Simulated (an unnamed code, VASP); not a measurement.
# Si6B2O15 (amorphous 86SiO2-14B2O3 (mol %)) in two plane-wave programs

One calculation is typed for both programs; each brings its own data sets. How far apart do they land? Of the first pair: The structure shown is the start of the unnamed-code relaxation below; VASP solves that cell, so the two are compared at the walk's first step.

Main program and level: unnamed code; plane waves, with VASP 6.6.1 beside it; PBE.

### 1. The structure

The cell holds 92 atoms: 24 Si, 8 B and 60 O. Its edges and angles: a = 11.028 Å, b = 11.028 Å, c = 11.028 Å, α = 90.0°, β = 90.0°, γ = 90.0°. As first built, before any earlier steps moved the atoms or strained the cell (in the runner's words): 92 atoms (24 Si, 8 B, 60 O) placed at random at 2.13 g/cm^3, melted at 4000 K for 10 ps at fixed volume with the Buckingham and Coulomb pair potential of Guillot and Sator (Geochim. Cosmochim. Acta 71, 1249 (2007)) with the boron terms of Wang et al. (J. Non-Cryst. Solids 498, 294 (2018)). Quenched from 4000 K to 300 K at 100 K/ps and fixed volume, held 5 ps, then minimised at fixed cell.

### 2. The unnamed code: relaxation, PBE

The unnamed code runs on its default PAW (the set named soft_2) files.

The two programs are compared at the cell with which this relaxation starts, whose forces are those of its first step.

The input, input.yaml:

```yaml
crystal:
  lattice:
    - [11.0277, 0.0, 0.0]
    - [0.0, 11.0277, 0.0]
    - [0.0, 0.0, 11.0277]
  atoms:
    - { symbol: Si, position: [0.45188, 0.77882, 0.9018] }
    - { symbol: Si, position: [0.01259, 0.06459, 0.95871] }
    - { symbol: Si, position: [0.53954, 0.77609, 0.31837] }
    - { symbol: Si, position: [0.72159, 0.42914, 0.93173] }
    - { symbol: Si, position: [0.19976, 0.45568, 0.15258] }
    - { symbol: Si, position: [0.23207, 0.31217, 0.40761] }
    - { symbol: Si, position: [0.04948, 0.75943, 0.75538] }
    - { symbol: Si, position: [0.19911, 0.02552, 0.35859] }
    - { symbol: Si, position: [0.4366, 0.21928, 0.56571] }
    - { symbol: Si, position: [0.98, 0.39681, 0.49904] }
    - { symbol: Si, position: [0.93473, 0.48863, 0.2402] }
    - { symbol: Si, position: [0.1283, 0.29298, 0.92402] }
    - { symbol: Si, position: [0.67653, 0.59555, 0.1536] }
    - { symbol: Si, position: [0.95015, 0.9276, 0.3419] }
    - { symbol: Si, position: [0.88309, 0.75798, 0.54559] }
    - { symbol: Si, position: [0.47337, 0.04445, 0.34494] }
    - { symbol: Si, position: [0.19373, 0.86662, 0.9712] }
    - { symbol: Si, position: [0.46859, 0.56397, 0.70374] }
    - { symbol: Si, position: [0.84461, 0.13811, 0.50363] }
    - { symbol: Si, position: [0.61901, 0.00716, 0.91105] }
    - { symbol: Si, position: [0.96297, 0.48045, 0.7729] }
    - { symbol: Si, position: [0.34016, 0.70629, 0.14164] }
    - { symbol: Si, position: [0.25175, 0.90083, 0.61988] }
    - { symbol: Si, position: [0.79023, 0.01754, 0.13338] }
    - { symbol: B, position: [0.84502, 0.06407, 0.76469] }
    - { symbol: B, position: [0.2603, 0.13066, 0.74932] }
    - { symbol: B, position: [0.54224, 0.34369, 0.7466] }
    - { symbol: B, position: [0.82454, 0.27742, 0.13341] }
    - { symbol: B, position: [0.43418, 0.73162, 0.54162] }
    - { symbol: B, position: [0.65619, 0.19845, 0.33616] }
[... 56 atom lines left out ...]
    - { symbol: O, position: [0.05866, 0.38498, 0.83126] }
    - { symbol: O, position: [0.22909, 0.37782, 0.27521] }
    - { symbol: O, position: [0.02195, 0.20957, 0.98888] }
    - { symbol: O, position: [0.93776, 0.44973, 0.63001] }
    - { symbol: O, position: [0.65949, 0.50773, 0.44844] }
    - { symbol: O, position: [0.33518, 0.01552, 0.29958] }
kpoints:
  mp_grid: { grid: [1, 1, 1] }
hamiltonian:
  xc: pbe
scf:
  occupations: { method: fermi_dirac, width: 0.025 }
output:
  forces: true
relax:
  f_tol: 0.04
  max_steps: 250
  cell: {}
```

Started as:

```console
$ dft run input.yaml --threads 4 --pin off --max-ram 8192MiB --backend cpu --events-out ev --progress --plain --runs-dir out
```

Numbers of over 12 decimals in the logs are rounded to 6 here.

Output:

```text
Engine: dft, aarch64-unknown-linux-gnu
Pseudopotentials: kind: paw
Pseudopotential: Si, paw, valence charge 4, recommended cutoff 420 eV (normal), Si.paw
Pseudopotential: B, paw, valence charge 3, recommended cutoff 420 eV (normal), B.paw
Pseudopotential: O, paw, valence charge 6, recommended cutoff 420 eV (normal), O.paw
Functional definition: PBE
  parameter kappa = 0.804
  parameter beta = 0.066725
  exchange = pbe_x(kappa = kappa, mu = beta*pi^2/3)
  correlation = pbe_c(beta = beta)
Crystal: 92 atoms, lattice volume = 1341.080 Å³
Basis set: ecut = 420 eV, 26145 PW (Γ), exchange–correlation on 150×150×150 points (8 copies of the dense FFT grid, shifted against one another)
Bands: 332, of which v1, the nominal top of the filled ones, is band 240 counted from 1 (239 counted from 0)
Symmetry: 1 space group operations
Space group: P1 (ITA 1), of the structure as read, at distance tolerance 1.1e-4 Å
k-points: 1
Non-local potential: Si, projectors of the file, l = 0: 2, l = 1: 2, l = 2: 2
Non-local potential: B, projectors of the file, l = 0: 2, l = 1: 2, l = 2: 1
Non-local potential: O, projectors of the file, l = 0: 2, l = 1: 2, l = 2: 1
PAW form: soft (Blöchl's): semilocal exchange-correlation on the pseudo side does not see the compensation charge
PAW one-centre angular grid: Si, 110 points (default); XC on 64 Gauss nodes
PAW one-centre angular grid: B, 110 points (default); XC on 64 Gauss nodes
PAW one-centre angular grid: O, 110 points (default); XC on 64 Gauss nodes
Initial density: superposition of atomic densities (neutral atoms: chi_scale 0, normalization atom), corrected by the library's trained network
Initial wavefunctions: pseudopotential atomic-orbital guess
Functional: x = pbe(κ = 0.804, μ = 0.219515), c = pbe(β = 0.066725)
SCF iter   1: F=—  HF=-50638.155830 eV  |F-HF|=—  |Δ(HF+E_count)|=         —  Δρ=4.98e-3  dr2=7.38e-1  ethr=1.77e-3  ⟨swp⟩=7.0  Hψ=1650  notcnv=0  defer=61
preconditioner: auto → Resta (q_TF=auto, 2.299 Å⁻¹)  ε∞=2.9  [insulator: Δε(μ)=1.748 eV  Ē_g=16.079 eV  σ=0.025 eV  W_gap=1.00  n_scr=256 (ndim 8)  ℏωp=22.2 eV  f_vac=0.238  D(μ)=0.00/eV (n_scr^D=0)  ε∞_Penn≈2.9]
SCF iter   2: F=—  HF=-50637.976121 eV  |F-HF|=—  |Δ(HF+E_count)|=   1.80e-1  Δρ=3.11e-3  dr2=1.89e-1  ethr=1.54e-4  ⟨swp⟩=3.0  Hψ=569  notcnv=0  defer=87
SCF iter   3: F=—  HF=-50637.931518 eV  |F-HF|=—  |Δ(HF+E_count)|=   4.46e-2  Δρ=1.19e-3  dr2=6.98e-2  ethr=3.94e-5  ⟨swp⟩=2.0  Hψ=568  notcnv=0  defer=87
SCF iter   4: F=—  HF=-50637.995158 eV  |F-HF|=—  |Δ(HF+E_count)|=   6.36e-2  Δρ=2.07e-2  dr2=1.32e1  ethr=1.45e-5  ⟨swp⟩=3.0  Hψ=432  notcnv=0  defer=87  recentre
SCF iter   5: F=—  HF=-50637.917562 eV  |F-HF|=—  |Δ(HF+E_count)|=   7.76e-2  Δρ=8.52e-4  dr2=2.96e-2  ethr=1.45e-5  ⟨swp⟩=3.0  Hψ=572  notcnv=0  defer=85
SCF iter   6: F=—  HF=-50637.914323 eV  |F-HF|=—  |Δ(HF+E_count)|=   3.24e-3  Δρ=7.18e-4  dr2=1.60e-2  ethr=6.17e-6  ⟨swp⟩=2.0  Hψ=252  notcnv=0  defer=85
SCF iter   7: F=—  HF=-50637.914610 eV  |F-HF|=—  |Δ(HF+E_count)|=   2.87e-4  Δρ=7.46e-4  dr2=1.69e-2  ethr=3.33e-6  ⟨swp⟩=1.0  Hψ=247  notcnv=0  defer=85
SCF iter   8: F=—  HF=-50637.914137 eV  |F-HF|=—  |Δ(HF+E_count)|=   4.73e-4  Δρ=6.65e-4  dr2=1.40e-2  ethr=3.33e-6  ⟨swp⟩=1.0  Hψ=247  notcnv=0  defer=85
SCF iter   9: F=—  HF=-50637.913636 eV  |F-HF|=—  |Δ(HF+E_count)|=   5.01e-4  Δρ=5.89e-4  dr2=1.10e-2  ethr=2.92e-6  ⟨swp⟩=1.0  Hψ=247  notcnv=0  defer=85
SCF iter  10: F=—  HF=-50637.913305 eV  |F-HF|=—  |Δ(HF+E_count)|=   3.32e-4  Δρ=5.25e-4  dr2=8.73e-3  ethr=2.30e-6  ⟨swp⟩=1.0  Hψ=247  notcnv=0  defer=85
SCF iter  11: F=—  HF=-50637.912575 eV  |F-HF|=—  |Δ(HF+E_count)|=   7.30e-4  Δρ=2.67e-4  dr2=2.26e-3  ethr=1.82e-6  ⟨swp⟩=2.0  Hψ=250  notcnv=0  defer=85
SCF iter  12: F=—  HF=-50637.912434 eV  |F-HF|=—  |Δ(HF+E_count)|=   1.41e-4  Δρ=1.45e-4  dr2=6.54e-4  ethr=4.72e-7  ⟨swp⟩=2.0  Hψ=250  notcnv=0  defer=85
SCF iter  13: F=—  HF=-50637.912386 eV  |F-HF|=—  |Δ(HF+E_count)|=   4.74e-5  Δρ=2.52e-5  dr2=1.65e-5  ethr=1.36e-7  ⟨swp⟩=2.0  Hψ=250  notcnv=0  defer=85
SCF iter  14: F=—  HF=-50637.910662 eV  |F-HF|=—  |Δ(HF+E_count)|=   1.72e-3  Δρ=2.60e-5  dr2=2.14e-5  ethr=3.44e-9  ⟨swp⟩=3.0  Hψ=569  notcnv=0  defer=85
SCF iter  15: F=—  HF=-50637.910661 eV  |F-HF|=—  |Δ(HF+E_count)|=   1.38e-6  Δρ=3.23e-6  dr2=1.19e-7  ethr=3.44e-9  ⟨swp⟩=2.0  Hψ=250  notcnv=0  defer=85
SCF iter  16: F=—  HF=-50637.910661 eV  |F-HF|=—  |Δ(HF+E_count)|=   9.08e-8  Δρ=7.76e-6  dr2=1.77e-6  ethr=2.08e-11  ⟨swp⟩=5.0  Hψ=1001  notcnv=0
SCF iter  17: F=—  HF=-50637.910661 eV  |F-HF|=—  |Δ(HF+E_count)|=   1.05e-7  Δρ=2.69e-6  dr2=2.01e-7  ethr=2.48e-11  ⟨swp⟩=2.0  Hψ=428  notcnv=0  defer=85
SCF iter  18: F=-50637.910661 eV  HF=-50637.910661 eV  |F-HF|=5.86e-9  |Δ(HF+E_count)|=   1.33e-8  Δρ=5.01e-7  dr2=6.68e-9  ethr=2.08e-11  ⟨swp⟩=4.0  Hψ=760  notcnv=0
SCF 1 converged in 18 iterations: F = -50637.910661 eV  dr2 = 6.68e-9
[...]
atom  82  O      0.00419520    -0.00203625     0.00045304
  atom  83  O      0.00023726    -0.00338974    -0.00512171
  atom  84  O      0.00025431    -0.00081440    -0.00021460
  atom  85  O     -0.00676994    -0.00016854    -0.00301838
  atom  86  O     -0.00558856     0.00311516    -0.00352769
  atom  87  O     -0.00234043     0.00438134    -0.00167681
  atom  88  O      0.00171733    -0.00240335     0.00083844
  atom  89  O     -0.00203533     0.00300849    -0.00210746
  atom  90  O     -0.00197865    -0.00110900     0.00007490
  atom  91  O     -0.00041471    -0.00126870     0.00134652
  atom  92  O      0.01489774    -0.00050129     0.00039111
  max |Σ_I F_I| component: 1.07e-5 eV/Å
--- Stress (GPa, compression-positive) ---
       -0.009652       0.008323      -0.032112
        0.008316      -0.011329      -0.023754
       -0.032117      -0.023750      -0.010874
  P = ⅓ Tr σ = -0.0106 GPa (-0.106 kbar)
--- Relaxed structure (53 steps of the walk, 43 accepted, 2 SCFs on fresh bases) ---
  F+E_penalty+E_count = -50643.40292818 eV   max|allowed force component| = 2.037e-2 eV/Å   (the final SCF, on the basis selected at the relaxed cell)
  cell:  # Å, volume = 1273.6986 Å³
    - [10.687962, 0.128467, -0.398085]
    - [0.128467, 10.981447, -0.286397]
    - [-0.398085, -0.286397, 10.875637]
  atoms:
    - { symbol: Si, position: [0.441732, 0.777743, 0.903020] }
    - { symbol: Si, position: [-0.00772342, 0.050270, 0.952989] }
    - { symbol: Si, position: [0.519543, 0.786039, 0.289165] }
    - { symbol: Si, position: [0.769662, 0.453557, 0.937699] }
    - { symbol: Si, position: [0.213397, 0.440303, 0.173350] }
    - { symbol: Si, position: [0.228754, 0.306453, 0.423215] }
    - { symbol: Si, position: [0.084986, 0.712556, 0.720504] }
    - { symbol: Si, position: [0.176404, 0.028749, 0.388248] }
    - { symbol: Si, position: [0.433663, 0.214758, 0.604168] }
    - { symbol: Si, position: [0.978222, 0.400445, 0.516428] }
    - { symbol: Si, position: [0.947054, 0.514178, 0.258104] }
    - { symbol: Si, position: [0.153736, 0.257144, 0.934020] }
    - { symbol: Si, position: [0.703552, 0.615949, 0.159256] }
    - { symbol: Si, position: [0.920202, 0.940686, 0.349288] }
    - { symbol: Si, position: [0.899257, 0.689879, 0.480610] }
    - { symbol: Si, position: [0.454071, 0.037851, 0.380929] }
    - { symbol: Si, position: [0.167270, 0.835207, 0.953598] }
    - { symbol: Si, position: [0.485761, 0.594236, 0.677791] }
    - { symbol: Si, position: [0.820202, 0.155706, 0.514680] }
    - { symbol: Si, position: [0.589225, 0.016440, 0.910263] }
    - { symbol: Si, position: [1.012588, 0.464561, 0.789068] }
    - { symbol: Si, position: [0.327104, 0.679803, 0.106590] }
    - { symbol: Si, position: [0.269286, 0.896285, 0.619180] }
    - { symbol: Si, position: [0.782587, 0.049820, 0.127234] }
    - { symbol: B, position: [0.807976, 0.070840, 0.763391] }
    - { symbol: B, position: [0.342552, 0.107887, 0.801053] }
    - { symbol: B, position: [0.575545, 0.376979, 0.744024] }
    - { symbol: B, position: [0.833045, 0.302874, 0.147716] }
    - { symbol: B, position: [0.419383, 0.718375, 0.497241] }
    - { symbol: B, position: [0.603274, 0.214851, 0.347364] }
    - { symbol: B, position: [0.635387, 0.441697, 0.330818] }
    - { symbol: B, position: [0.670544, 0.589106, 0.518234] }
    - { symbol: O, position: [0.248725, 0.152580, 0.888835] }
    - { symbol: O, position: [0.929621, 0.043766, 0.809973] }
    - { symbol: O, position: [0.632488, 0.743286, 0.199724] }
    - { symbol: O, position: [0.502499, 0.698882, 0.405440] }
    - { symbol: O, position: [0.499716, 0.151023, 0.304222] }
    - { symbol: O, position: [0.615499, 0.323863, 0.296190] }
    - { symbol: O, position: [0.341750, 0.199920, 0.710146] }
    - { symbol: O, position: [0.109072, 0.575179, 0.771431] }
    - { symbol: O, position: [0.901993, 0.494167, 0.884415] }
    - { symbol: O, position: [0.197366, 0.773136, 0.656395] }
    - { symbol: O, position: [0.454798, 0.705675, 0.772063] }
    - { symbol: O, position: [0.557993, 0.870336, 0.919270] }
    - { symbol: O, position: [0.383350, 0.777928, 0.212453] }
    - { symbol: O, position: [0.466694, 0.094642, 0.870209] }
    - { symbol: O, position: [0.644984, 1.051967, 0.054242] }
    - { symbol: O, position: [0.546140, 0.922406, 0.347010] }
    - { symbol: O, position: [0.964259, 0.705670, 0.617701] }
    - { symbol: O, position: [0.930677, 0.797685, 0.393646] }
    - { symbol: O, position: [0.627987, 0.611234, 0.632544] }
    - { symbol: O, position: [0.083226, 0.517481, 0.207253] }
    - { symbol: O, position: [0.113945, -0.032896, 0.997410] }
    - { symbol: O, position: [0.891537, 0.378990, 0.240257] }
    - { symbol: O, position: [0.638289, 0.515870, 0.234638] }
    - { symbol: O, position: [0.947099, 0.537950, 0.420138] }
[...]
- { symbol: O, position: [0.751434, 0.672861, 0.477972] }
    - { symbol: O, position: [0.125032, 0.393110, 0.494504] }
    - { symbol: O, position: [0.094841, 0.344695, 0.823524] }
    - { symbol: O, position: [0.253232, 0.361557, 0.292037] }
    - { symbol: O, position: [0.032757, 0.191045, 0.987241] }
    - { symbol: O, position: [0.939160, 0.448854, 0.649985] }
    - { symbol: O, position: [0.648908, 0.479267, 0.453810] }
    - { symbol: O, position: [0.310789, 0.00470425, 0.328974] }
```

Wall time 13 min (4 threads of Arm Neoverse V1, shared host); peak memory 1.5 GiB.

Reading the cycles: dr2 is the Hartree energy of the density residual (eV), the measure of convergence; HF is the Harris–Foulkes estimate of the energy, which meets the free energy F at convergence.

### 3. VASP: single point, PBE, start cell, pair 1

The same cell, functional, mesh and smearing now go to VASP, with its own data sets.

Lines of VASP's logs that name or quote its potential files are left out.

The input, INCAR:

```
SYSTEM = Si6B2O15
PREC = Accurate
ENCUT = 520
EDIFF = 1E-06
NELM = 120
ISMEAR = -1
SIGMA = 0.025
LREAL = Auto
ALGO = Normal
GGA = PE
NBANDS = 304
LORBIT = 11
LWAVE = .FALSE.
LCHARG = .FALSE.
ISIF = 2
LASPH = .TRUE.
GGA_COMPAT = .FALSE.
EFERMI = MIDGAP
NCORE = 2
```

The input, POSCAR:

```
Si6B2O15
1.0
   11.0277000000      0.0000000000      0.0000000000
    0.0000000000     11.0277000000      0.0000000000
    0.0000000000      0.0000000000     11.0277000000
Si B O
24 8 60
Direct
    0.4518802652      0.7788206063      0.9018018263
    0.0125864868      0.0645918913      0.9587130589
    0.5395413368      0.7760911160      0.3183710112
    0.7215919911      0.4291375355      0.9317264706
    0.1997606028      0.4556797882      0.1525794137
    0.2320701506      0.3121684485      0.4076099277
    0.0494844800      0.7594330640      0.7553796349
    0.1991077015      0.0255175603      0.3585879195
    0.4366005604      0.2192841662      0.5657117985
    0.9799958287      0.3968098516      0.4990433182
    0.9347280031      0.4886331692      0.2402042130
    0.1283041795      0.2929804039      0.9240186077
    0.6765327312      0.5955457620      0.1536041060
    0.9501527970      0.9276004969      0.3419026633
    0.8830943896      0.7579821722      0.5455897422
    0.4733716006      0.0444516989      0.3449404681
    0.1937303336      0.8666176991      0.9711997969
    0.4685927256      0.5639707283      0.7037369533
    0.8446094834      0.1381067675      0.5036317636
    0.6190139376      0.0071637785      0.9110512618
    0.9629659857      0.4804537664      0.7728991539
    0.3401615931      0.7062941502      0.1416433164
    0.2517478713      0.9008315424      0.6198844727
    0.7902282434      0.0175376552      0.1333823009
    0.8450175467      0.0640659430      0.7646925469
    0.2602990651      0.1306618787      0.7493221615
    0.5422436229      0.3436890739      0.7466017393
    0.8245418356      0.2774195889      0.1334095052
    0.4341793846      0.7316212810      0.5416179258
    0.6561930412      0.1984457321      0.3361625724
[... 56 atom lines left out ...]
    0.0586613709      0.3849760149      0.8312612784
    0.2290867543      0.3778213045      0.2752069788
    0.0219538072      0.2095722589      0.9888825412
    0.9377567398      0.4497311316      0.6300135114
    0.6594938201      0.5077305331      0.4484434651
    0.3351832204      0.0155245427      0.2995819618
```

The input, KPOINTS:

```
Automatic mesh
0
Gamma
1 1 1
0 0 0
```

The projector-augmented-wave data sets are Si, B and O (PBE family, release 64).

Started as:

```console
$ mpirun -np 8 vasp_gam
```

Output:

```text
[banner, memory and clock lines left out]
running    8 mpi-ranks, on    1 nodes
[...]
LDA part: xc-table for (Slater+PW92), standard interpolation
 POSCAR, INCAR and KPOINTS ok, starting setup
[...]
entering main loop
       N       E                     dE             d eps       ncg     rms          rms(c)
DAV:   1     0.437170185122E+04    0.43717E+04   -0.28250E+05   624   0.153E+03
DAV:   2    -0.413255990095E+03   -0.47850E+04   -0.46250E+04   744   0.375E+02
DAV:   3    -0.802312883125E+03   -0.38906E+03   -0.38633E+03   720   0.114E+02
DAV:   4    -0.810384190225E+03   -0.80713E+01   -0.80415E+01   720   0.178E+01
[...]
DAV:  19    -0.715828060669E+03    0.70964E-05   -0.12051E-05   704   0.127E-02    0.827E-03
DAV:  20    -0.715828058971E+03    0.16976E-05   -0.48512E-06   608   0.805E-03    0.503E-03
DAV:  21    -0.715828058801E+03    0.16977E-06   -0.26420E-06   512   0.419E-03
   1 F= -.71582806E+03 E0= -.71582356E+03  d E =-.899436E-02
```

OUTCAR, selected parts (step 3):

```text
  Total      -18.8327194    -10.6449380    -31.2967299     -1.8231929     -8.6284945     -4.3515080
  in kB      -22.4992887    -12.7174164    -37.3899354     -2.1781530    -10.3083886     -5.1987094
  external PRESSURE =     -24.2022135 kB  Pullay stress =       0.0000000 kB

 POSITION                                       TOTAL-FORCE (eV/Angst)
[...]
7.23630      2.18840      3.70710        -0.402722      1.054284      0.806148
      7.02550      4.89440      3.77060         0.620017     -0.570186     -0.259288
      7.51690      6.38590      6.07270        -2.478985     -1.725916     -0.573647
      2.25230      2.15750      9.28270         0.528171     -0.201796     -0.177844
     10.57850      0.61620      9.03780         0.249020     -0.072436     -0.863585
      7.02640      7.96940      2.43730         0.567085      0.654520     -0.292162
      5.86520      8.06090      5.08350         0.058924     -0.166491      0.037670
      6.10990      1.64840      3.09190         0.493198      0.368962     -0.387138
      7.42190      3.56870      3.66740        -0.456520      0.429129      0.309927
      3.66040      2.10720      7.33190        -0.574841     -0.078660      1.009941
      0.24680      6.78780      8.48280         0.067496      0.326865      0.095945
      9.26000      5.25790      9.41930         0.014329      0.344227     -0.366467
      1.79910      8.72040      7.34150        -0.295256     -0.329761     -0.029251
      5.02390      7.32680      8.92970         0.096566     -0.304090      0.107477
[...]
-----------------------------------------------------------------------------------
    total drift:                                0.028885      0.008091      0.009712

  FREE ENERGIE OF THE ION-ELECTRON SYSTEM (eV)
  ---------------------------------------------------
  free  energy   TOTEN  =      -715.8280588012 eV

  energy  without entropy=     -715.8190644441  energy(sigma->0) =     -715.82356162

[... 3 further parts left out ...]
[key lines of the parts left out:]
E-fermi :   2.7197
```

The run ends at a pressure of -2.42 GPa, with forces up to 3.4 eV/Å.

### 4. Side by side

Known differences besides the potentials themselves: the cutoff is 420 eV in the unnamed code and 520 eV in VASP (PREC = Accurate, projectors in real space). Total energies have different zeros and are not compared.

Forces on 9 of the 92 atoms, those with the largest forces and the largest differences (eV/Å; atoms numbered as in POSCAR):

```
atom         unnamed x, y, z            VASP x, y, z
 Si8     1.182, 1.007, 2.045     1.162, 0.997, 2.021
Si13    0.553, -2.021, 1.379    0.552, -1.976, 1.339
Si14    -0.669, 2.989, 0.429    -0.669, 2.933, 0.422
Si20   -1.982, 2.689, -0.968   -1.898, 2.593, -0.950
Si24    0.713, 1.274, -2.379    0.704, 1.252, -2.334
 B27    0.536, 0.611, -0.032     0.576, 0.562, 0.023
 B32  -2.521, -1.738, -0.562  -2.479, -1.726, -0.574
 O46    0.874, -0.739, 0.483    0.775, -0.638, 0.450
 O63   1.692, -0.169, -1.289   1.665, -0.177, -1.261
```

The forces differ by 20 meV/Å r.m.s., which is 2.9 % of the r.m.s. force of 0.711 eV/Å (both taken over all components).

### 5. The unnamed code: relaxation, PBE

This run makes the geometry at which the two programs are then compared. The cell compared in this pair holds 1273.70 Å³, against 1341.08 Å³ for the pair before.

The structure compared here is the end of the unnamed-code relaxation.

This is the run of step 2 again, met here at its other cell.

(Continued in part 2 of 2.)

[Lines on the potential files, build, host, timing and source positions are cut from VASP's logs without a mark.]

[Logs are printed without paths, hosts, clocks, repeated set-up lines and the standing remarks that a program may print on its own settings, such as how far it seeks lower states.]

[Hosts, paths, dates, database ids (printed as entryN), source tags and the programs' standing remarks are cut or masked in the printed files.]

[VASP runs that did not converge can be left out without a line of their own.]
